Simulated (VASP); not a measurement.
# KB6H6 (Fm-3) in VASP: further runs, part 2 of 2

VASP 6.6.1. The steps go on from the part before.

### Step 3. Electric field gradients, r2SCAN

Contents of POSCAR:

```
KB6H6
1.0
    0.0000000000      5.3145000000      5.3145000000
    5.3145000000      0.0000000000      5.3145000000
    5.3145000000      5.3145000000      0.0000000000
K B H
2 12 12
Direct
    0.2500000000      0.2500000000      0.2500000000
    0.7500000000      0.7500000000      0.7500000000
    0.2187416767      0.9477922427      0.0522077573
    0.9477922427      0.2187416767      0.7812583233
    0.7812583233      0.0522077573      0.9477922427
    0.0522077573      0.7812583233      0.2187416767
    0.0522077573      0.2187416767      0.9477922427
    0.7812583233      0.9477922427      0.2187416767
    0.9477922427      0.7812583233      0.0522077573
    0.2187416767      0.0522077573      0.7812583233
    0.9477922427      0.0522077573      0.2187416767
    0.2187416767      0.7812583233      0.9477922427
    0.0522077573      0.9477922427      0.7812583233
    0.7812583233      0.2187416767      0.0522077573
    0.3738973595      0.9084917619      0.0915082381
    0.9084917619      0.3738973595      0.6261026405
    0.6261026405      0.0915082381      0.9084917619
    0.0915082381      0.6261026405      0.3738973595
    0.0915082381      0.3738973595      0.9084917619
    0.6261026405      0.9084917619      0.3738973595
    0.9084917619      0.6261026405      0.0915082381
    0.3738973595      0.0915082381      0.6261026405
    0.9084917619      0.0915082381      0.3738973595
    0.3738973595      0.6261026405      0.9084917619
    0.0915082381      0.9084917619      0.6261026405
    0.6261026405      0.3738973595      0.0915082381
```

Contents of INCAR.step1:

```
ALGO = Normal
EDIFF = 1E-4
ENCUT = 520
GGA = PE
ISMEAR = -1
LASPH = T
LCHARG = F
LREAL = Auto
LWAVE = T
NBANDS = 52
NELM = 100
PREC = Accurate
SIGMA = 0.05
```

Contents of INCAR.step2:

```
ALGO = Normal
EDIFF = 1E-8
ENCUT = 520
ISIF = 2
ISMEAR = -1
ISTART = 1
LASPH = T
LCHARG = F
LEFG = T
LMIXTAU = T
LREAL = Auto
LWAVE = F
METAGGA = R2SCAN
NBANDS = 52
NELM = 100
PREC = Accurate
SIGMA = 0.05
```

Contents of KPOINTS:

```
k-points
0
Gamma
  5 5 5
```

Potentials or basis: VASP PAW PBE potentials, release 64 (K_sv, B, H).

Command:

```console
cat potpaw_PBE.64/K_sv/POTCAR potpaw_PBE.64/B/POTCAR potpaw_PBE.64/H/POTCAR > POTCAR
cp INCAR.step1 INCAR
mpirun -np 1 vasp_std > vasp.out
cp INCAR.step2 INCAR
mpirun -np 1 vasp_std > vasp.out
```

OUTCAR:

```text
EDIFF = 1E-8
   ENCUT = 520
   ISIF = 2
   ISMEAR = -1
   ISTART = 1
   LASPH = T
   LREAL = Auto
   METAGGA = R2SCAN
   NELM = 100
   PREC = Accurate

 ion  position               nearest neighbor table
   1  0.250  0.250  0.250-
   2  0.750  0.750  0.750-
   3  0.219  0.948  0.052-  15 1.20   6 1.77  10 1.78  11 1.78  12 1.78   7 1.78
   4  0.948  0.219  0.781-  16 1.20   5 1.77  10 1.78  13 1.78  14 1.78   7 1.78
   5  0.781  0.052  0.948-  17 1.20   4 1.77   9 1.78  13 1.78  14 1.78   8 1.78
   6  0.052  0.781  0.219-  18 1.20   3 1.77   9 1.78  11 1.78  12 1.78   8 1.78
   7  0.052  0.219  0.948-  19 1.20  10 1.77   3 1.78  11 1.78  14 1.78   4 1.78
   8  0.781  0.948  0.219-  20 1.20   9 1.77   5 1.78  11 1.78  14 1.78   6 1.78
   9  0.948  0.781  0.052-  21 1.20   8 1.77   5 1.78  12 1.78  13 1.78   6 1.78
  10  0.219  0.052  0.781-  22 1.20   7 1.77   3 1.78  12 1.78  13 1.78   4 1.78
  11  0.948  0.052  0.219-  23 1.20  14 1.77   7 1.78   8 1.78   3 1.78   6 1.78
  12  0.219  0.781  0.948-  24 1.20  13 1.77   9 1.78  10 1.78   3 1.78   6 1.78
  13  0.052  0.948  0.781-  25 1.20  12 1.77   9 1.78  10 1.78   4 1.78   5 1.78
  14  0.781  0.219  0.052-  26 1.20  11 1.77   7 1.78   8 1.78   4 1.78   5 1.78
  15  0.374  0.908  0.092-   3 1.20
  16  0.908  0.374  0.626-   4 1.20
  17  0.626  0.092  0.908-   5 1.20
  18  0.092  0.626  0.374-   6 1.20
  19  0.092  0.374  0.908-   7 1.20
  20  0.626  0.908  0.374-   8 1.20
  21  0.908  0.626  0.092-   9 1.20
  22  0.374  0.092  0.626-  10 1.20
  23  0.908  0.092  0.374-  11 1.20
  24  0.374  0.626  0.908-  12 1.20
  25  0.092  0.908  0.626-  13 1.20
  26  0.626  0.374  0.092-  14 1.20

  LATTYP: Found a face centered cubic cell.
 ALAT       =    10.6290000000

  Lattice vectors:

 A1 = (   0.0000000000,   5.3145000000,   5.3145000000)
 A2 = (   5.3145000000,   0.0000000000,   5.3145000000)
 A3 = (   5.3145000000,   5.3145000000,   0.0000000000)

Analysis of symmetry for initial positions (statically):
=====================================================================
 Subroutine PRICEL returns:
 Original cell was already a primitive cell.

 Routine SETGRP: Setting up the symmetry group for a
 face centered cubic supercell.

 Subroutine GETGRP returns: Found 24 space group operations
 (whereof 24 operations were pure point group operations)
 out of a pool of 48 trial point group operations.

The static configuration has the point symmetry T_h .

Analysis of symmetry for dynamics (positions and initial velocities):
=====================================================================
 Subroutine PRICEL returns:
 Original cell was already a primitive cell.

 Routine SETGRP: Setting up the symmetry group for a
 face centered cubic supercell.

 Subroutine GETGRP returns: Found 24 space group operations
 (whereof 24 operations were pure point group operations)
 out of a pool of 48 trial point group operations.

The dynamic configuration has the point symmetry T_h .

 Subroutine INISYM returns: Found 24 space group operations
 (whereof 24 operations are pure point group operations),
 and found     1 'primitive' translations

[... 162 lines left out ...]
 maximum number of plane-waves:      8108
   NGX = 27   NGY = 27   NGZ = 27

 number of electron      66.0000003 magnetization

 Free energy of the ion-electron system (eV)
  ---------------------------------------------------
  ext. energy  EPLUGINS =         0.00000000
  ---------------------------------------------------
  free energy    TOTEN  =      -152.22422046 eV

  energy without entropy =     -152.22422046  energy(sigma->0) =     -152.22422046

 E-fermi :  -1.5272     XC(G=0):  -7.8606

 val. band max:       -2.7711805053   @ k =   0.4000   0.4000   0.0000
 cond. band min:       3.2987328540   @ k =   0.0000   0.0000   0.0000
 fundamental gap:      6.0699133593
 Fermi energy:        -1.5271869695

 k-point     1 :       0.0000    0.0000    0.0000
  band No.  band energies     occupation
      1     -31.6828      2.00000
      2     -31.6818      2.00000
      3     -15.7638      2.00000
      4     -14.4287      2.00000
      5     -14.4287      2.00000
      6     -14.4287      2.00000
[... 517 lines left out ...]
     44       6.4935      0.00000
     45       6.7499      0.00000
 [bands above 45 left out]

------------------------ aborting loop because EDIFF is reached ----------------------------------------

  FORCE on cell =-STRESS in cart. coord.  units (eV):
  Direction    XX          YY          ZZ          XY          YZ          ZX
  --------------------------------------------------------------------------------------
  -------------------------------------------------------------------------------------
  Total       -1.3897834     -1.3897834     -1.3897834      0.0000000      0.0000000     -0.0000000
  in kB       -7.4172080     -7.4172080     -7.4172080      0.0000000      0.0000000     -0.0000000
  external PRESSURE =      -7.4172080 kB  Pullay stress =       0.0000000 kB

 VOLUME and BASIS-vectors are now :
 -----------------------------------------------------------------------------
  energy-cutoff  :      520.00
  volume of cell :      300.20
      direct lattice vectors                 reciprocal lattice vectors
     0.000000000  5.314500000  5.314500000    -0.094082228  0.094082228  0.094082228
     5.314500000  0.000000000  5.314500000     0.094082228 -0.094082228  0.094082228
     5.314500000  5.314500000  0.000000000     0.094082228  0.094082228 -0.094082228

 POSITION                                       TOTAL-FORCE (eV/Angst)
 -----------------------------------------------------------------------------------
      2.65725      2.65725      2.65725        -0.000000      0.000000      0.000000
      7.97175      7.97175      7.97175        -0.000000      0.000000      0.000000
      5.31450      1.43996      6.19954        -0.000000      0.068045      0.042844
      5.31450      9.18904      6.19954        -0.000000     -0.068045      0.042844
      5.31450      9.18904      4.42946        -0.000000     -0.068045     -0.042844
      5.31450      1.43996      4.42946        -0.000000      0.068045     -0.042844
[... 18 lines left out ...]
      8.15560      3.81374      5.31450         0.089114      0.059057      0.000000
      2.47340      3.81374      5.31450        -0.089114      0.059057      0.000000
 -----------------------------------------------------------------------------------
    total drift:                               -0.000000     -0.000000      0.000000

  FREE ENERGIE OF THE ION-ELECTRON SYSTEM (eV)
  ---------------------------------------------------
  free  energy   TOTEN  =      -152.2242204618 eV

  energy  without entropy=     -152.2242204618  energy(sigma->0) =     -152.22422046

 Electric field gradients (V/A^2)
---------------------------------------------------------------------
 ion       V_xx      V_yy      V_zz      V_xy      V_xz      V_yz
---------------------------------------------------------------------
   1       0.000     0.000    -0.000     0.001     0.001     0.001
   2       0.000     0.000    -0.000     0.001     0.001     0.001
   3       5.043    -5.489     0.446     0.000     0.000    -6.278
   4       5.043    -5.489     0.446     0.000     0.000     6.278
   5       5.043    -5.489     0.446     0.000     0.000    -6.278
   6       5.043    -5.489     0.446     0.000     0.000     6.278
[... 18 lines left out ...]
  25      11.240    -2.224    -9.016    12.961    -0.001    -0.001
  26      11.241    -2.224    -9.016   -12.963    -0.001    -0.001
---------------------------------------------------------------------

 Electric field gradients after diagonalization (V/A^2)
 (convention: |V_zz| > |V_xx| > |V_yy|)
----------------------------------------------------------------------
 ion       V_xx      V_yy      V_zz     asymmetry (V_yy - V_xx)/ V_zz
----------------------------------------------------------------------
   1      -0.001    -0.001     0.001       0.000
   2      -0.001    -0.001     0.001       0.000
   3       5.043     4.423    -9.466       0.066
   4       5.043     4.423    -9.466       0.066
   5       5.043     4.423    -9.466       0.066
   6       5.043     4.423    -9.466       0.066
[... 18 lines left out ...]
  25     -10.097    -9.016    19.113       0.057
  26     -10.099    -9.016    19.115       0.057
----------------------------------------------------------------------

           NMR quadrupolar parameters

 Cq : quadrupolar parameter    Cq=e*Q*V_zz/h
 eta: asymmetry parameters     (V_yy - V_xx)/ V_zz
 Q  : nuclear electric quadrupole moment in mb (millibarn)
----------------------------------------------------------------------
 ion       Cq(MHz)       eta       Q (mb)
----------------------------------------------------------------------
   1       0.000       0.000       1.000
   2       0.000       0.000       1.000
   3      -0.023       0.066       1.000
   4      -0.023       0.066       1.000
   5      -0.023       0.066       1.000
   6      -0.023       0.066       1.000
[... 18 lines left out ...]
  25       0.046       0.057       1.000
  26       0.046       0.057       1.000
----------------------------------------------------------------------
```

Run time: 9.8 min. Hardware: 1 thread of AMD EPYC 9R45 (Zen 5), shared host; peak memory 0.49 GiB.

What came out:

| Item | Value |
| --- | --- |
| Free energy | -152.2242 eV |
| Pressure | -0.7 GPa |
| Largest force | 0.107 eV/Å |
| Band gap on the k mesh | 6.07 eV, indirect (least direct gap 6.21 eV) |

Forces on the atoms (eV/Å):
```
K    0.000  0.000  0.000
K    0.000  0.000  0.000
B    0.000  0.068  0.043
B    0.000 -0.068  0.043
B    0.000 -0.068 -0.043
B    0.000  0.068 -0.043
B    0.043  0.000  0.068
B    0.043  0.000 -0.068
B   -0.043  0.000 -0.068
B   -0.043  0.000  0.068
B    0.068  0.043  0.000
B   -0.068  0.043  0.000
B   -0.068 -0.043  0.000
B    0.068 -0.043  0.000
H    0.000 -0.089 -0.059
H    0.000  0.089 -0.059
H    0.000  0.089  0.059
H    0.000 -0.089  0.059
H   -0.059  0.000 -0.089
H   -0.059  0.000  0.089
H    0.059  0.000  0.089
H    0.059  0.000 -0.089
H   -0.089 -0.059  0.000
H    0.089 -0.059  0.000
H    0.089  0.059  0.000
H   -0.089  0.059  0.000
```

Electric field gradients, principal values (V/Å²):
```tsv
atom	Vxx	Vyy	Vzz
1 K	-0.001	-0.001	0.001
2 K	-0.001	-0.001	0.001
3 B	4.423	5.043	-9.466
4 B	4.423	5.043	-9.466
5 B	4.423	5.043	-9.466
6 B	4.423	5.043	-9.466
7 B	4.423	5.043	-9.466
8 B	4.423	5.043	-9.466
9 B	4.423	5.043	-9.466
10 B	4.423	5.043	-9.466
11 B	4.423	5.043	-9.466
12 B	4.423	5.043	-9.466
13 B	4.423	5.043	-9.466
14 B	4.423	5.043	-9.466
15 H	-9.016	-10.097	19.113
16 H	-9.016	-10.099	19.115
17 H	-9.016	-10.097	19.113
18 H	-9.016	-10.099	19.115
19 H	-9.016	-10.097	19.113
20 H	-9.016	-10.099	19.115
21 H	-9.016	-10.097	19.113
22 H	-9.016	-10.099	19.115
23 H	-9.016	-10.097	19.113
24 H	-9.016	-10.099	19.115
25 H	-9.016	-10.097	19.113
26 H	-9.016	-10.099	19.115
```

Caveat: the PAW data sets were made with another functional, which shifts forces and pressure a little; an odd mesh through Γ misses points on the zone boundary, where band edges often lie.
